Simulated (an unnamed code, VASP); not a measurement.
# SnO2: VASP beside the unnamed code

One calculation is typed for both programs; each brings its own data sets. How far apart do they land? The cell is taken from a series of runs on this material, whose earlier steps may have relaxed, scaled, displaced or heated it; both programs get it as it stands.

Calculated with the unnamed code; plane waves, with VASP 6.6.1 beside it; PBEsol.

### 1. The structure

The structure is cubic, space group Pa-3 (No. 205). The conventional cell has a = 5.111 Å, b = 5.111 Å, c = 5.111 Å, α = 90.00°, β = 90.00°, γ = 90.00°. Sn has 6 O at 2.09 Å nearest. Nearest to O lie 3 Sn at 2.09 Å. Farther neighbours and most contacts between anions are not listed.

As a file:

```xyz
12
Lattice="5.1115 0.0000 0.0000 0.0000 5.1115 0.0000 0.0000 0.0000 5.1115" Properties=species:S:1:pos:R:3 pbc="T T T"
Sn    0.0000    2.5557    2.5557
Sn    2.5557    2.5557    0.0000
Sn    2.5557    0.0000    2.5557
Sn    0.0000    0.0000    0.0000
O     1.7342    0.8216    4.2899
O     0.8216    4.2899    1.7342
O     4.2899    1.7342    0.8216
O     3.3773    3.3773    3.3773
O     1.7342    1.7342    1.7342
O     0.8216    3.3773    4.2899
O     4.2899    0.8216    3.3773
O     3.3773    4.2899    0.8216
```

### 2. VASP: relaxation of cell and atoms, PBEsol

The relaxed volume is the usual yardstick between codes: in a stiff, nearly cubic crystal its relative difference is about their pressure difference at one cell divided by the bulk modulus.

Lines of VASP's logs that name or quote its potential files are left out.

Contents of INCAR:

```
SYSTEM = SnO2
PREC = Accurate
ENCUT = 600
EDIFF = 1E-07
NELM = 120
ISMEAR = 0
SIGMA = 0.01
LREAL = .FALSE.
ALGO = Normal
GGA = PS
NBANDS = 64
LORBIT = 11
LWAVE = .FALSE.
LCHARG = .FALSE.
ISIF = 3
IBRION = 2
NSW = 80
EDIFFG = -0.005
LASPH = .TRUE.
GGA_COMPAT = .FALSE.
NELMIN = 4
EFERMI = MIDGAP
KPAR = 2
```

Contents of POSCAR:

```
SnO2
1.0
    5.1114960000      0.0000000000      0.0000000000
    0.0000000000      5.1114960000      0.0000000000
    0.0000000000      0.0000000000      5.1114960000
Sn O
4 8
Direct
    0.0000000000      0.5000000000      0.5000000000
    0.5000000000      0.5000000000      0.0000000000
    0.5000000000      0.0000000000      0.5000000000
    0.0000000000      0.0000000000      0.0000000000
    0.3392683864      0.1607316136      0.8392683864
    0.1607316136      0.8392683864      0.3392683864
    0.8392683864      0.3392683864      0.1607316136
    0.6607314180      0.6607314180      0.6607314180
    0.3392683864      0.3392683864      0.3392683864
    0.1607316136      0.6607314180      0.8392683864
    0.8392683864      0.1607316136      0.6607314180
    0.6607314180      0.8392683864      0.1607316136
```

Contents of KPOINTS:

```
Automatic mesh
0
Gamma
6 6 6
0 0 0
```

PAW data sets: Sn_d and O (PBE family, release 64).

Launch:

```bash
mpirun -np 2 vasp_std
```

Numbers of over 12 decimals in the logs are rounded to 6 here.

Log:

```text
[banner, memory and clock lines left out]
running    2 mpi-ranks, on    1 nodes
 distrk:  each k-point on    1 cores,    2 groups
 distr:  one band on    1 cores,    1 groups

 POSCAR found type information on POSCAR SnO
 POSCAR found :  2 types and      12 ions
|                                                                             |
|               ----> ADVICE to this user running VASP <----                  |
|                                                                             |
|     You enforced a specific xc type in the INCAR file but a different       |
|     [... a line on the potential file left out ...]
|     I HOPE YOU KNOW WHAT YOU ARE DOING!                                     |
|                                                                             |

 LDA part: xc-table for (Slater+PW92), standard interpolation
 POSCAR, INCAR and KPOINTS ok, starting setup
 FFT: planning ... GRIDC
 FFT: planning ... GRID_SOFT
 FFT: planning ... GRID
 WAVECAR not read
 entering main loop
       N       E                     dE             d eps       ncg     rms          rms(c)
DAV:   1     0.167809180501E+04    0.16781E+04   -0.52286E+04  3608   0.287E+03
DAV:   2     0.294202143518E+03   -0.13839E+04   -0.13117E+04  3152   0.869E+02
DAV:   3    -0.571281480964E+02   -0.35133E+03   -0.34104E+03  3368   0.298E+02
DAV:   4    -0.883938322069E+02   -0.31266E+02   -0.30894E+02  3840   0.973E+01
DAV:   5    -0.893011016258E+02   -0.90727E+00   -0.90417E+00  3632   0.170E+01    0.206E+01
DAV:   6    -0.783524145407E+02    0.10949E+02   -0.36398E+01  4728   0.679E+01    0.773E+00
DAV:   7    -0.785129222359E+02   -0.16051E+00   -0.41408E+00  3456   0.852E+00    0.447E+00
DAV:   8    -0.784252588856E+02    0.87663E-01   -0.64759E-01  4168   0.521E+00    0.114E+00
DAV:   9    -0.783889929441E+02    0.36266E-01   -0.17353E-01  4640   0.423E+00    0.206E-01
DAV:  10    -0.783898218466E+02   -0.82890E-03   -0.14428E-02  4200   0.933E-01    0.848E-02
DAV:  11    -0.783899488946E+02   -0.12705E-03   -0.93632E-04  4432   0.259E-01    0.282E-02
DAV:  12    -0.783899589547E+02   -0.10060E-04   -0.88856E-05  3816   0.550E-02    0.233E-02
DAV:  13    -0.783899500313E+02    0.89235E-05   -0.36550E-05  4672   0.485E-02    0.369E-03
DAV:  14    -0.783899501861E+02   -0.15484E-06   -0.29446E-06  3384   0.885E-03    0.304E-03
DAV:  15    -0.783899504779E+02   -0.29178E-06   -0.12350E-07  2144   0.232E-03    0.118E-03
DAV:  16    -0.783899505463E+02   -0.68405E-07   -0.77297E-08  2000   0.259E-03
   1 F= -.78389951E+02 E0= -.78389951E+02  d E =-.783900E+02
 curvature:   0.00 expect dE= 0.000E+00 dE for cont linesearch  0.000E+00
 trial: gam= 0.00000 g(F)=  0.701E-05 g(S)=  0.303E-02 ort = 0.000E+00 (trialstep = 0.100E+01)
 search vector abs. value=  0.303E-02
 bond charge predicted
       N       E                     dE             d eps       ncg     rms          rms(c)
DAV:   1    -0.784171583324E+02   -0.27208E-01   -0.68284E-01  4120   0.923E+00    0.112E+00
DAV:   2    -0.783946459250E+02    0.22512E-01   -0.59877E-02  4328   0.205E+00    0.399E-01
DAV:   3    -0.783902565484E+02    0.43894E-02   -0.91282E-03  4464   0.148E+00    0.114E-01
DAV:   4    -0.783897205789E+02    0.53597E-03   -0.14835E-03  4352   0.624E-01    0.246E-02
DAV:   5    -0.783897182345E+02    0.23444E-05   -0.46417E-04  3680   0.134E-01    0.108E-02
DAV:   6    -0.783896954495E+02    0.22785E-04   -0.22593E-05  3728   0.317E-02    0.579E-03
DAV:   7    -0.783896943021E+02    0.11474E-05   -0.21764E-06  3912   0.978E-03    0.340E-03
DAV:   8    -0.783896944899E+02   -0.18782E-06   -0.58918E-07  3720   0.122E-02    0.749E-04
DAV:   9    -0.783896944954E+02   -0.54442E-08   -0.12165E-07  1928   0.201E-03
   2 F= -.78389694E+02 E0= -.78389694E+02  d E =0.256051E-03
 trial-energy change:    0.000256  1 .order    0.000242   -0.003032    0.003516
 step:   0.4599(harm=  0.4630)  dis= 0.00005  next Energy=   -78.390646 (dE=-0.696E-03)
 bond charge predicted
       N       E                     dE             d eps       ncg     rms          rms(c)
DAV:   1    -0.783986615077E+02   -0.89670E-02   -0.19826E-01  4112   0.491E+00    0.609E-01
DAV:   2    -0.783920589807E+02    0.66025E-02   -0.17536E-02  4328   0.112E+00    0.216E-01
DAV:   3    -0.783907811308E+02    0.12778E-02   -0.26586E-03  4416   0.810E-01    0.617E-02
DAV:   4    -0.783906369430E+02    0.14419E-03   -0.43219E-04  4320   0.339E-01    0.134E-02
DAV:   5    -0.783906427195E+02   -0.57765E-05   -0.13268E-04  3680   0.721E-02    0.593E-03
DAV:   6    -0.783906432361E+02   -0.51668E-06   -0.67258E-06  3648   0.172E-02    0.304E-03
DAV:   7    -0.783906438970E+02   -0.66090E-06   -0.61664E-07  3016   0.498E-03    0.180E-03
DAV:   8    -0.783906436397E+02    0.25737E-06   -0.11812E-07  1936   0.667E-03    0.483E-04
DAV:   9    -0.783906436582E+02   -0.18499E-07   -0.98543E-08  1760   0.171E-03
   3 F= -.78390644E+02 E0= -.78390644E+02  d E =-.693112E-03
 curvature:  -0.23 expect dE=-0.119E-06 dE for cont linesearch -0.321E-08
 trial: gam= 0.00231 g(F)=  0.489E-06 g(S)=  0.230E-07 ort =-0.648E-05 (trialstep = 0.892E+00)
 search vector abs. value=  0.498E-06
 reached required accuracy - stopping structural energy minimisation
```

Parts of OUTCAR (step 2):

```text
ion  position               nearest neighbor table
   1  0.000  0.500  0.500-  10 2.09  11 2.09   9 2.09   6 2.09   7 2.09   8 2.09   2 3.61   3 3.61
                             4 3.61   2 3.61   4 3.61   3 3.61   4 3.61   4 3.61   2 3.61   3 3.61
   2  0.500  0.500  0.000-  10 2.09  12 2.09   9 2.09   5 2.09   7 2.09   8 2.09   1 3.61   3 3.61
                             4 3.61   1 3.61   3 3.61   3 3.61   4 3.61   3 3.61   1 3.61   4 3.61
   3  0.500  0.000  0.500-  11 2.09  12 2.09   9 2.09   5 2.09   6 2.09   8 2.09   1 3.61   2 3.61
                             4 3.61   2 3.61   4 3.61   1 3.61   2 3.61   2 3.61   1 3.61   4 3.61
   4  0.000  0.000  0.000-   5 2.09   6 2.09   7 2.09  10 2.09  11 2.09  12 2.09   1 3.61   2 3.61
                             3 3.61   1 3.61   3 3.61   1 3.61   2 3.61   1 3.61   2 3.61   3 3.61
   5  0.339  0.161  0.839-   2 2.09   3 2.09   4 2.09
   6  0.161  0.839  0.339-   1 2.09   3 2.09   4 2.09
   7  0.839  0.339  0.161-   1 2.09   2 2.09   4 2.09
   8  0.661  0.661  0.661-   1 2.09   2 2.09   3 2.09
   9  0.339  0.339  0.339-   1 2.09   2 2.09   3 2.09
  10  0.161  0.661  0.839-   1 2.09   2 2.09   4 2.09
  11  0.839  0.161  0.661-   1 2.09   3 2.09   4 2.09
  12  0.661  0.839  0.161-   2 2.09   3 2.09   4 2.09

  LATTYP: Found a simple cubic cell.
 ALAT       =     5.1114960000

 Subroutine GETGRP returns: Found 24 space group operations
 (whereof  6 operations were pure point group operations)

The static configuration has the point symmetry S_6 .
 The point group associated with its full space group is T_h .

 Found     24 irreducible k-points:

   k-points           NKPTS =     24   k-points in BZ     NKDIM =     24   number of bands    NBANDS=     64

   dimension x,y,z NGX =    42 NGY =   42 NGZ =   42
   dimension x,y,z NGXF=    84 NGYF=   84 NGZF=   84

   ENCUT  =  600.0 eV  44.10 Ry    6.64 a.u.  10.21 10.21 10.21*2*pi/ulx,y,z

   NELECT =     104.0000    total number of electrons

 k-points in reciprocal lattice and weights: Automatic mesh
   0.00000000  0.00000000  0.00000000       0.005
   0.16666667  0.00000000  0.00000000       0.028
   0.33333333  0.00000000  0.00000000       0.028
   0.50000000  0.00000000  0.00000000       0.014
   0.16666667  0.16666667  0.00000000       0.056
   0.33333333  0.16666667  0.00000000       0.056
  -0.16666667  0.33333333  0.00000000       0.056
   0.50000000  0.16666667  0.00000000       0.028
  -0.16666667  0.50000000  0.00000000       0.028
[...]
0.50000000  0.50000000  0.33333333       0.028
   0.50000000  0.50000000  0.50000000       0.005

 average (electrostatic) potential at core
       1 -98.2928       2 -98.2928       3 -98.2928       4 -98.2927       5 -66.8133
       6 -66.8133       7 -66.8133       8 -66.8133       9 -66.8134      10 -66.8133
      11 -66.8133      12 -66.8133

 E-fermi :   7.2595

 k-point     1 :       0.0000    0.0000    0.0000
  band No.  band energies     occupation
    ...
     48       6.1380      2.00000
     49       6.5618      2.00000
     50       6.7696      2.00000
     51       6.7696      2.00000
     52       6.7696      2.00000
     53       7.6688      0.00000
     54      12.8771      0.00000
     55      12.8771      0.00000
     56      12.8771      0.00000
     57      14.3163      0.00000
    ...

 k-point     2 :       0.1667    0.0000    0.0000
  band No.  band energies     occupation
    ...
     48       6.0890      2.00000
     49       6.4367      2.00000
     50       6.6512      2.00000
     51       6.7325      2.00000
     52       6.7898      2.00000
     53       8.4398      0.00000
     54      12.4281      0.00000
     55      12.5106      0.00000
     56      12.7246      0.00000
     57      14.4402      0.00000
    ...

 k-point     3 :       0.3333    0.0000    0.0000
  band No.  band energies     occupation
    ...
     48       6.2146      2.00000
     49       6.2207      2.00000
     50       6.5781      2.00000
     51       6.7779      2.00000
     52       6.8276      2.00000
     53       9.6202      0.00000
     54      11.7330      0.00000
     55      11.9214      0.00000
     56      12.3166      0.00000
     57      14.5633      0.00000
    ...

  Total       -0.0013797     -0.0013797     -0.0013797      0.0000000     -0.0000000      0.0000000
  in kB       -0.0165058     -0.0165058     -0.0165058      0.0000000     -0.0000000      0.0000000
  external PRESSURE =      -0.0165058 kB  Pullay stress =       0.0000000 kB

  energy-cutoff  :      600.00
  volume of cell :      133.92
      direct lattice vectors                 reciprocal lattice vectors
     5.116228807 -0.000000000  0.000000000     0.195456466 -0.000000000 -0.000000000
     0.000000000  5.116228807 -0.000000000     0.000000000  0.195456466  0.000000000
     0.000000000 -0.000000000  5.116228807    -0.000000000  0.000000000  0.195456466

 POSITION                                       TOTAL-FORCE (eV/Angst)
 -----------------------------------------------------------------------------------
      5.11623      2.55811      2.55811         0.000000     -0.000000      0.000000
      2.55811      2.55811     -0.00000         0.000000     -0.000000      0.000000
      2.55811     -0.00000      2.55811         0.000000     -0.000000      0.000000
      5.11623     -0.00000      0.00000         0.000000     -0.000000      0.000000
      1.73583      0.82228      4.29394         0.000650     -0.000650      0.000650
      0.82228      4.29394      1.73583        -0.000650      0.000650      0.000650
      4.29394      1.73583      0.82228         0.000650      0.000650     -0.000650
      3.38040      3.38040      3.38040        -0.000650     -0.000650     -0.000650
      1.73583      1.73583      1.73583         0.000650      0.000650      0.000650
      0.82228      3.38040      4.29394        -0.000650     -0.000650      0.000650
      4.29394      0.82228      3.38040         0.000650     -0.000650     -0.000650
      3.38040      4.29394      0.82228        -0.000650      0.000650     -0.000650
 -----------------------------------------------------------------------------------
    total drift:                                0.002430      0.002430      0.002430

  FREE ENERGIE OF THE ION-ELECTRON SYSTEM (eV)
  ---------------------------------------------------
  free  energy   TOTEN  =       -78.3906436582 eV

  energy  without entropy=      -78.3906436582  energy(sigma->0) =      -78.39064366

 reached required accuracy - stopping structural energy minimisation

 total charge
# of ion       s       p       d       tot
------------------------------------------
    1        0.888   1.043  10.337  12.268
    2        0.888   1.043  10.337  12.268
    3        0.888   1.043  10.337  12.268
    4        0.888   1.043  10.337  12.268
    5        1.557   3.469   0.000   5.027
    6        1.557   3.469   0.000   5.027
    7        1.557   3.469   0.000   5.027
    8        1.557   3.469   0.000   5.027
    9        1.557   3.469   0.000   5.027
   10        1.557   3.469   0.000   5.027
   11        1.557   3.469   0.000   5.027
   12        1.557   3.469   0.000   5.027
--------------------------------------------------
tot         16.008  31.928  41.347  89.284

[... 3 further parts left out ...]
```

CONTCAR:

```
SnO2
   1.00000000000000
     5.1162288070176816   -0.0000000000000000    0.0000000000000000
     0.0000000000000000    5.1162288070176816   -0.0000000000000000
     0.0000000000000000   -0.0000000000000000    5.1162288070176816
  Sn              O
     4     8
Direct
     1.0000000000000000    0.5000000000000000    0.5000000000000000
     0.5000000000000000    0.5000000000000000    0.0000000000000000
     0.5000000000000000    0.0000000000000000    0.5000000000000000
     1.0000000000000000    0.0000000000000000    0.0000000000000000
     0.3392790904641592    0.1607209095358408    0.8392790904641592
     0.1607209095358408    0.8392790904641592    0.3392790904641592
     0.8392790904641592    0.3392790904641592    0.1607209095358408
     0.6607207139358389    0.6607207139358389    0.6607207139358389
     0.3392790904641592    0.3392790904641592    0.3392790904641592
     0.1607209095358408    0.6607207139358389    0.8392790904641592
     0.8392790904641592    0.1607209095358408    0.6607207139358389
     0.6607207139358389    0.8392790904641592    0.1607209095358408
```

(Continued in part 2 of 2.)

[Lines on the potential files, build, host, timing and source positions are cut from VASP's logs without a mark.]

[Logs are printed without paths, hosts, clocks, repeated set-up lines and the standing remarks that a program may print on its own settings, such as how far it seeks lower states.]

[Hosts, paths, dates, database ids (printed as entryN), source tags and the programs' standing remarks are cut or masked in the printed files.]

[VASP runs that did not converge can be left out without a line of their own.]
